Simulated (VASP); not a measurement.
# YSe (I4/mmm) in VASP: notebook

Runs on YSe. Level: PBEsol. Tasks: single point.

Everything below comes from runs of VASP 6.6.1. Logs are shortened: lines on timing, memory, paths and dates and some standing lists are left out, and cuts for length are marked.

## 1. The cell of the first run

It takes space group I4/mmm (No. 139, tetragonal). The conventional cell has a = 4.249 Å, b = 4.249 Å, c = 5.750 Å, α = 90.00°, β = 90.00°, γ = 90.00°. Within 3.8 Å of Y (site symmetry 4/mmm) lie 6 Se at 2.88 to 3.00 Å. Within 3.8 Å of Se (site symmetry 4/mmm) lie 6 Y at 2.88 to 3.00 Å.

## 2. Single point, PBEsol (strain +0.0450 x Voigt [1, 1, 0, 0, 0, 0])

Input file INCAR:

```
SYSTEM = YSe
  ALGO = Normal
  EDIFF = 1E-6
  ENCUT = 520
  GGA = PS
  ISIF = 2
  ISMEAR = 0
  LASPH = .True.
  LCHARG = .False.
  LREAL = .False.
  LWAVE = .False.
  NBANDS = 16
  NELM = 80
  PREC = Accurate
  SIGMA = 0.15
```

Input file KPOINTS:

```
k-points
0
Gamma
  14 14 14
  0 0 0
```

Input file POSCAR:

```
YSe
1.0
    0.0000000000      3.0043750000      2.8750000000
    3.0043750000      0.0000000000      2.8750000000
    3.0043750000      3.0043750000      0.0000000000
Y Se
1 1
Direct
    0.0000000000      0.0000000000      0.0000000000
    0.5000000000      0.5000000000      0.5000000000
```

Potentials or basis: VASP PAW PBE potentials, release 64 (Y_sv, Se).

The run is started by

```console
cat potpaw_PBE.64/Y_sv/POTCAR potpaw_PBE.64/Se/POTCAR > POTCAR
mpirun -np 1 vasp_std > vasp.out
```

OUTCAR:

```text
SYSTEM = YSe
   EDIFF = 1E-6
   ENCUT = 520
   GGA = PS
   ISIF = 2
   ISMEAR = 0
   LASPH = .True.
   LREAL = .False.
   NELM = 80
   PREC = Accurate

 ion  position               nearest neighbor table
   1  0.000  0.000  0.000-   2 2.88   2 2.88   2 3.00   2 3.00   2 3.00   2 3.00
   2  0.500  0.500  0.500-   1 2.88   1 2.88   1 3.00   1 3.00   1 3.00   1 3.00

  LATTYP: Found a body centered tetragonal cell.
 ALAT       =     4.2488278715
 C/A-ratio  =     1.3533144138

  Lattice vectors:

 A1 = (   0.0000000000,  -3.0043750000,  -2.8750000000)
 A2 = (   0.0000000000,   3.0043750000,  -2.8750000000)
 A3 = (   3.0043750000,   0.0000000000,   2.8750000000)

Analysis of symmetry for initial positions (statically):
=====================================================================
 Subroutine PRICEL returns:
 Original cell was already a primitive cell.

 Routine SETGRP: Setting up the symmetry group for a
 body centered tetragonal supercell.

 Subroutine GETGRP returns: Found 16 space group operations
 (whereof 16 operations were pure point group operations)
 out of a pool of 16 trial point group operations.

The static configuration has the point symmetry D_4h.

Analysis of symmetry for dynamics (positions and initial velocities):
=====================================================================
 Subroutine PRICEL returns:
 Original cell was already a primitive cell.

 Routine SETGRP: Setting up the symmetry group for a
 body centered tetragonal supercell.

 Subroutine GETGRP returns: Found 16 space group operations
 (whereof 16 operations were pure point group operations)
 out of a pool of 16 trial point group operations.

The dynamic configuration has the point symmetry D_4h.

 Subroutine INISYM returns: Found 16 space group operations
 (whereof 16 operations are pure point group operations),
 and found     1 'primitive' translations

----------------------------------------------------------------------------------------

                                     Primitive cell

  volume of cell :      51.9010

  direct lattice vectors                    reciprocal lattice vectors
     0.000000000  3.004375000  2.875000000    -0.166423965  0.166423965  0.173913043
     3.004375000  0.000000000  2.875000000     0.166423965 -0.166423965  0.173913043
     3.004375000  3.004375000  0.000000000     0.166423965  0.166423965 -0.173913043

  length of vectors
     4.158352335  4.158352335  4.248827871     0.292642476  0.292642476  0.292642476

  position of ions in fractional coordinates (direct lattice)
     0.000000000  0.000000000  0.000000000
     0.500000000  0.500000000  0.500000000

  ion indices of the primitive-cell ions
   primitive index   ion index
                 1           1
                 2           2

----------------------------------------------------------------------------------------

 KPOINTS: k-points

Automatic generation of k-mesh.
 Grid dimensions read from file:
 generate k-points for:   14   14   14

 Generating k-lattice:

  Cartesian coordinates                     Fractional coordinates (reciprocal lattice)
    -0.011887426  0.011887426  0.012422360     0.071428571  0.000000000  0.000000000
     0.011887426 -0.011887426  0.012422360     0.000000000  0.071428571  0.000000000
     0.011887426  0.011887426 -0.012422360     0.000000000  0.000000000  0.071428571

  Length of vectors
     0.020903034  0.020903034  0.020903034

  Shift w.r.t. Gamma in fractional coordinates (k-lattice)
     0.000000000  0.000000000  0.000000000

 Subroutine IBZKPT returns following result:
 ===========================================

 Found    244 irreducible k-points:

 Following reciprocal coordinates:
            Coordinates               Weight
  0.000000  0.000000  0.000000      1.000000
  0.071429 -0.000000  0.000000      8.000000
  0.142857  0.000000  0.000000      8.000000
  0.214286  0.000000  0.000000      8.000000
  0.285714 -0.000000  0.000000      8.000000
  0.357143  0.000000  0.000000      8.000000
[... 16 lines left out ...]
  0.214286  0.142857  0.000000      8.000000
  0.285714  0.142857  0.000000      8.000000
 [... further k-points ...]
   k-points           NKPTS =    244   k-points in BZ     NKDIM =    244   number of bands    NBANDS=     16
   number of dos      NEDOS =    301   number of ions     NIONS =      2
   total plane-waves  NPLWV =  32768
   dimension x,y,z NGX =    32 NGY =   32 NGZ =   32
   dimension x,y,z NGXF=    64 NGYF=   64 NGZF=   64
   ions per type =               1   1
   NGX,Y,Z   is equivalent  to a cutoff of  12.79, 12.79, 12.52 a.u.
   NGXF,Y,Z  is equivalent  to a cutoff of  25.59, 25.59, 25.04 a.u.
 SYSTEM =  YSe
   PREC   = accura    normal or accurate (medium, high low for compatibility)
   ISTART =      0    job   : 0-new  1-cont  2-samecut
   ICHARG =      2    charge: 1-file 2-atom 10-const
   ISPIN  =      1    spin polarized calculation?
   LNONCOLLINEAR =      F non collinear calculations
   LSORBIT =      F    spin-orbit coupling
   LASPH  =      T    aspherical Exc in radial PAW
   ENCUT  =  520.0 eV  38.22 Ry    6.18 a.u.   7.73  7.73  7.90*2*pi/ulx,y,z
   NELM   =     80;   NELMIN=  2; NELMDL= -5     # of ELM steps
   EDIFF  = 0.1E-05   stopping-criterion for ELM
   LREAL  =      F    real-space projection
   EDIFFG = 0.1E-04   stopping-criterion for IOM
   NSW    =      0    number of steps for IOM
   IBRION =     -1    ionic relax: 0-MD 1-quasi-New 2-CG
   NFREE  =      0    steps in history (QN), initial steepest desc. (CG)
   ISIF   =      2    stress and relaxation
   ISYM   =      2    0-nonsym 1-usesym 2-fastsym
   POTIM  = 0.5000    time-step for ionic-motion
   TEBEG  =    0.0;   TEEND  =   0.0 temperature during run
   PSTRESS=    0.0 pullay stress
   NELECT =      17.0000    total number of electrons
   NUPDOWN=      -1.0000    fix difference up-down
   EMIN   =  10.00;   EMAX   =-10.00  energy-range for DOS
   EFERMI =   0.00;   METHOD = LEGACY
   ISMEAR =     0;   SIGMA  =   0.15  broadening in eV -4-tet -1-fermi 0-gaus
   EFERMI_NEDOS =   21; number of points for ismear=-14 and -15
   IALGO  =     38    algorithm
   IMIX   =      4    mixing-type and parameters
     AMIX     =   0.40;   BMIX     =  1.00
     AMIX_MAG =   1.60;   BMIX_MAG =  1.00
  volume/ion in A,a.u.               =      25.95       175.12
  Fermi-wavevector in a.u.,A,eV,Ry     =   1.128494  2.132544 17.326989  1.273498
  Thomas-Fermi vector in A             =   2.265184
   LORBIT       =      0    0 simple, 1 ext, 2 COOP (PROOUT), +10 PAW based schemes
   GGA     = PS    functional components
   LHFCALC =     F    Hartree Fock is set to
   AEXX    =    0.0000 exact exchange contribution
   IVDW    =     0    specifies the selected vdW correction
   LEPSILON=     F    determine dielectric tensor
   LRPA    =     F    only Hartree local field effects (RPA)
 non-spin polarized calculation
 Gauss-broadening in eV      SIGMA  =   0.15
  energy-cutoff  :      520.00
  volume of cell :       51.90
 maximum number of plane-waves:      1411
   NGX = 15   NGY = 15   NGZ = 15

 number of electron      16.9999999 magnetization

 Free energy of the ion-electron system (eV)
  ---------------------------------------------------
  ext. energy  EPLUGINS =         0.00000000
  ---------------------------------------------------
  free energy    TOTEN  =       -14.20777612 eV

  energy without entropy =      -14.19363728  energy(sigma->0) =      -14.20070670

 E-fermi :   5.2226     XC(G=0):  -9.9312

 val. band max:        5.2005326018   @ k =   0.0714   0.0714   0.0000
 cond. band min:       5.2244502764   @ k =  -0.4286   0.1429   0.3571
 fundamental gap:      0.0239176746
 Fermi energy:         5.2226377484

 k-point     1 :       0.0000    0.0000    0.0000
  band No.  band energies     occupation
      1     -38.6315      2.00000
      2     -18.6012      2.00000
      3     -18.6012      2.00000
      4     -18.5947      2.00000
      5      -9.6214      2.00000
      6       2.1872      2.00000
[... 8 lines left out ...]
     15      11.2691      0.00000
     16      15.9860      0.00000

 k-point     2 :       0.0714   -0.0000    0.0000
  band No.  band energies     occupation
      1     -38.6310      2.00000
      2     -18.6091      2.00000
      3     -18.6022      2.00000
      4     -18.5968      2.00000
      5      -9.5842      2.00000
      6       1.8649      2.00000
[... 8 lines left out ...]
     15      11.4516      0.00000
     16      15.4061      0.00000

 k-point     3 :       0.1429    0.0000    0.0000
  band No.  band energies     occupation
      1     -38.6296      2.00000
      2     -18.6353      2.00000
      3     -18.6049      2.00000
      4     -18.5983      2.00000
      5      -9.4783      2.00000
      6       1.1585      2.00000
[... 8 lines left out ...]
     15      11.8956      0.00000
     16      14.3840      0.00000

 k-point     4 :       0.2143    0.0000    0.0000
  band No.  band energies     occupation
      1     -38.6277      2.00000
      2     -18.6734      2.00000
      3     -18.6088      2.00000
      4     -18.5998      2.00000
      5      -9.3205      2.00000
      6       0.3988      2.00000
[... 8 lines left out ...]
     15      12.0708      0.00000
     16      13.8873      0.00000

 k-point     5 :       0.2857   -0.0000    0.0000
  band No.  band energies     occupation
      1     -38.6255      2.00000
      2     -18.7151      2.00000
      3     -18.6132      2.00000
      4     -18.6014      2.00000
      5      -9.1376      2.00000
      6      -0.2831      2.00000
[... 8 lines left out ...]
     15      11.6976      0.00000
     16      12.7307      0.00000

 k-point     6 :       0.3571    0.0000    0.0000
  band No.  band energies     occupation
      1     -38.6236      2.00000
      2     -18.7521      2.00000
      3     -18.6171      2.00000
      4     -18.6027      2.00000
      5      -8.9645      2.00000
      6      -0.8203      2.00000
[... 8 lines left out ...]
     15      11.6749      0.00000
     16      11.6935      0.00000

 k-point     7 :       0.4286    0.0000    0.0000
  band No.  band energies     occupation
      1     -38.6222      2.00000
      2     -18.7773      2.00000
      3     -18.6198      2.00000
      4     -18.6037      2.00000
      5      -8.8392      2.00000
      6      -1.1653      2.00000
[... 8 lines left out ...]
     15      10.7859      0.00000
     16      11.2318      0.00000

 k-point     8 :       0.5000   -0.0000    0.0000
  band No.  band energies     occupation
      1     -38.6218      2.00000
      2     -18.7863      2.00000
      3     -18.6208      2.00000
      4     -18.6040      2.00000
      5      -8.7932      2.00000
      6      -1.2846      2.00000
[... 8 lines left out ...]
     15      10.4528      0.00000
     16      10.7181      0.00000

 k-point     9 :       0.0714    0.0714    0.0000
  band No.  band energies     occupation
      1     -38.6308      2.00000
      2     -18.6051      2.00000
      3     -18.6042      2.00000
      4     -18.6042      2.00000
      5      -9.5630      2.00000
      6       1.6809      2.00000
[... 8 lines left out ...]
     15      11.5309      0.00000
     16      15.5035      0.00000
[... 172 lines left out ...]
 k-point    19 :      -0.2143    0.0714    0.0000
  band No.  band energies     occupation
      1     -38.6268      2.00000
      2     -18.6838      2.00000
      3     -18.6090      2.00000
      4     -18.6079      2.00000
      5      -9.2669      2.00000
      6       0.1384      2.00000
[... 8 lines left out ...]
     15      11.9306      0.00000
     16      13.0667      0.00000

 k-point    20 :      -0.1429    0.0714    0.0000
  band No.  band energies     occupation
      1     -38.6288      2.00000
      2     -18.6469      2.00000
      3     -18.6057      2.00000
      4     -18.6042      2.00000
      5      -9.4230      2.00000
      6       0.7878      2.00000
[... 8 lines left out ...]
     15      12.1551      0.00000
     16      13.3972      0.00000

 k-point    21 :      -0.0714    0.0714    0.0000
  band No.  band energies     occupation
      1     -38.6303      2.00000
      2     -18.6208      2.00000
      3     -18.6021      2.00000
      4     -18.6006      2.00000
      5      -9.5349      2.00000
      6       1.4191      2.00000
[... 8 lines left out ...]
     15      11.7175      0.00000
     16      14.4412      0.00000

 k-point    22 :       0.1429    0.1429    0.0000
  band No.  band energies     occupation
      1     -38.6288      2.00000
      2     -18.6320      2.00000
      3     -18.6129      2.00000
      4     -18.6129      2.00000
      5      -9.4128      2.00000
      6       0.7353      2.00000
[... 8 lines left out ...]
     15      12.2044      0.00000
     16      14.3225      0.00000

 k-point    23 :       0.2143    0.1429    0.0000
  band No.  band energies     occupation
      1     -38.6272      2.00000
      2     -18.6586      2.00000
      3     -18.6185      2.00000
      4     -18.6139      2.00000
      5      -9.3032      2.00000
      6       0.2788      2.00000
[... 8 lines left out ...]
     15      12.5497      0.00000
     16      13.5467      0.00000

 k-point    24 :       0.2857    0.1429    0.0000
  band No.  band energies     occupation
      1     -38.6253      2.00000
      2     -18.6940      2.00000
      3     -18.6239      2.00000
      4     -18.6140      2.00000
      5      -9.1652      2.00000
      6      -0.1622      2.00000
[... 8 lines left out ...]
     15      12.2027      0.00000
     16      12.9521      0.00000

 [... further k-points ...]

------------------------ aborting loop because EDIFF is reached ----------------------------------------

  FORCE on cell =-STRESS in cart. coord.  units (eV):
  Direction    XX          YY          ZZ          XY          YZ          ZX
  --------------------------------------------------------------------------------------
  -------------------------------------------------------------------------------------
  Total       -2.9969827     -2.9969827     -1.3277329      0.0000000      0.0000000      0.0000000
  in kB      -92.5163926    -92.5163926    -40.9869089      0.0000000      0.0000000      0.0000000
  external PRESSURE =     -75.3398981 kB  Pullay stress =       0.0000000 kB

 VOLUME and BASIS-vectors are now :
 -----------------------------------------------------------------------------
  energy-cutoff  :      520.00
  volume of cell :       51.90
      direct lattice vectors                 reciprocal lattice vectors
     0.000000000  3.004375000  2.875000000    -0.166423965  0.166423965  0.173913043
     3.004375000  0.000000000  2.875000000     0.166423965 -0.166423965  0.173913043
     3.004375000  3.004375000  0.000000000     0.166423965  0.166423965 -0.173913043

 POSITION                                       TOTAL-FORCE (eV/Angst)
 -----------------------------------------------------------------------------------
      0.00000      0.00000      0.00000        -0.000000      0.000000      0.000000
      3.00438      3.00438      2.87500         0.000000     -0.000000     -0.000000
 -----------------------------------------------------------------------------------
    total drift:                                0.000000     -0.000000     -0.000000

  FREE ENERGIE OF THE ION-ELECTRON SYSTEM (eV)
  ---------------------------------------------------
  free  energy   TOTEN  =       -14.2077761215 eV

  energy  without entropy=      -14.1936372814  energy(sigma->0) =      -14.20070670
```

Wall time 57 s (1 thread of Intel Xeon 6975P-C (Granite Rapids), shared host); peak memory 0.37 GiB.

Results:

```
Free energy : -14.2078 eV
Pressure    : -7.5 GPa
```

Stress tensor (GPa, compression positive):
```
-9.25  0.00  0.00
 0.00 -9.25  0.00
 0.00  0.00 -4.10
```

Levels at points of the mesh, in eV from the Fermi level:
```tsv
k point	band 5	band 6	band 7	band 8	band 9	band 10	band 11	band 12	band 13	band 14
(0.00, 0.00, 0.00)	-14.84	-3.04	-3.04	-2.98	-0.27	-0.27	-0.13	0.07	0.42	0.81
(0.50, 0.00, 0.00)	-14.02	-6.51	-4.64	-4.62	1.48	1.93	2.08	2.09	4.78	4.99
(0.50, 0.50, 0.00)	-14.30	-5.19	-3.94	-3.94	-1.90	1.56	1.84	2.75	2.75	2.95
(0.50, 0.00, 0.50)	-14.34	-5.37	-3.80	-3.77	-1.89	1.35	2.01	2.67	2.82	2.88
```

Caveat: the cell differs from its parent crystal (strain +0.0450 x Voigt [1, 1, 0, 0, 0, 0]); the PAW data sets were made with another functional, which shifts forces and pressure a little.

## 3. Single point, PBEsol (strain +0.0525 x Voigt [1, 1, 0, 0, 0, 0])

Input file INCAR:

```
SYSTEM = YSe
ALGO = Normal ; EDIFF = 1E-6
ENCUT = 520 ; GGA = PS
ISIF = 2 ; ISMEAR = 0
LASPH = .TRUE. ; LCHARG = .FALSE.
LREAL = .FALSE. ; LWAVE = .FALSE.
NBANDS = 16 ; NELM = 60
PREC = Accurate ; SIGMA = 0.15
```

Input file KPOINTS:

```
k-points
0
G
  14 14 14
  0 0 0
```

Input file POSCAR:

```
YSe
1.0
    0.0000000000      3.0259375000      2.8750000000
    3.0259375000      0.0000000000      2.8750000000
    3.0259375000      3.0259375000      0.0000000000
Y Se
1 1
Direct
    0.0000000000      0.0000000000      0.0000000000
    0.5000000000      0.5000000000      0.5000000000
```

Potentials or basis: VASP PAW PBE potentials, release 64 (Y_sv, Se).

The run is started by

```console
cat potpaw_PBE.64/Y_sv/POTCAR potpaw_PBE.64/Se/POTCAR > POTCAR
mpirun -np 1 vasp_std > vasp.out
```

Run time: 57 s. Hardware: 1 thread of Intel Xeon 6975P-C (Granite Rapids), shared host; peak memory 0.37 GiB.

The run converged. Its results:

- Free energy: -14.1630 eV
- Pressure: -8.1 GPa

Stress tensor (GPa, compression positive):
```
-9.92  0.00  0.00
 0.00 -9.92  0.00
 0.00  0.00 -4.38
```

Levels at points of the mesh, in eV from the Fermi level:
| k point | band 6 | band 7 | band 8 | band 9 | band 10 | band 11 | band 12 | band 13 |
| --- | --- | --- | --- | --- | --- | --- | --- | --- |
| (0.00, 0.00, 0.00) | -3.03 | -3.03 | -2.98 | -0.27 | -0.27 | -0.23 | 0.11 | 0.40 |
| (0.50, 0.00, 0.00) | -6.45 | -4.61 | -4.58 | 1.45 | 1.88 | 2.05 | 2.07 | 4.63 |
| (0.50, 0.50, 0.00) | -5.14 | -3.95 | -3.95 | -1.86 | 1.55 | 1.77 | 2.69 | 2.69 |
| (0.50, 0.00, 0.50) | -5.35 | -3.78 | -3.74 | -1.85 | 1.29 | 1.97 | 2.60 | 2.74 |

Caveat: the cell differs from its parent crystal (strain +0.0525 x Voigt [1, 1, 0, 0, 0, 0]); the PAW data sets were made with another functional, which shifts forces and pressure a little.

## 4. Single point, PBEsol (strain +0.0600 x Voigt [1, 1, 0, 0, 0, 0])

Input file INCAR:

```
SYSTEM = YSe
ALGO = Normal
EDIFF = 1E-7
ENCUT = 520
GGA = PS
ISIF = 2
ISMEAR = 0
LASPH = .TRUE.
LCHARG = .FALSE.
LREAL = .FALSE.
LWAVE = .FALSE.
NBANDS = 16
NELM = 60
PREC = Accurate
SIGMA = 0.15
```

KPOINTS is that of step 3.

Input file POSCAR:

```
YSe
1.0
    0.0000000000      3.0475000000      2.8750000000
    3.0475000000      0.0000000000      2.8750000000
    3.0475000000      3.0475000000      0.0000000000
Y Se
1 1
Direct
    0.0000000000      0.0000000000      0.0000000000
    0.5000000000      0.5000000000      0.5000000000
```

The run is started by

```console
cat potpaw_PBE.64/Y_sv/POTCAR potpaw_PBE.64/Se/POTCAR > POTCAR
mpirun -np 1 vasp_std > vasp.out
```

Wall time 61 s (1 thread of Intel Xeon 6975P-C (Granite Rapids), shared host); peak memory 0.37 GiB.

It converged, with:

| Property | Result |
| --- | --- |
| Free energy | -14.1151 eV |
| Pressure | -8.5 GPa |

Stress tensor (GPa, compression positive):
```
-10.47   0.00   0.00
  0.00 -10.47   0.00
  0.00   0.00  -4.66
```

Levels at points of the mesh, in eV from the Fermi level:
```tsv
k point	band 7	band 8	band 9	band 10	band 11	band 12
(0.00, 0.00, 0.00)	-3.03	-2.97	-0.32	-0.27	-0.27	0.15
(0.50, 0.00, 0.00)	-4.57	-4.54	1.43	1.83	2.02	2.05
(0.50, 0.50, 0.00)	-3.95	-3.95	-1.82	1.54	1.70	2.63
(0.50, 0.00, 0.50)	-3.77	-3.71	-1.81	1.23	1.95	2.54
```

Caveat: the cell differs from its parent crystal (strain +0.0600 x Voigt [1, 1, 0, 0, 0, 0]); the PAW data sets were made with another functional, which shifts forces and pressure a little.

(Continued in part 2 of 2.)
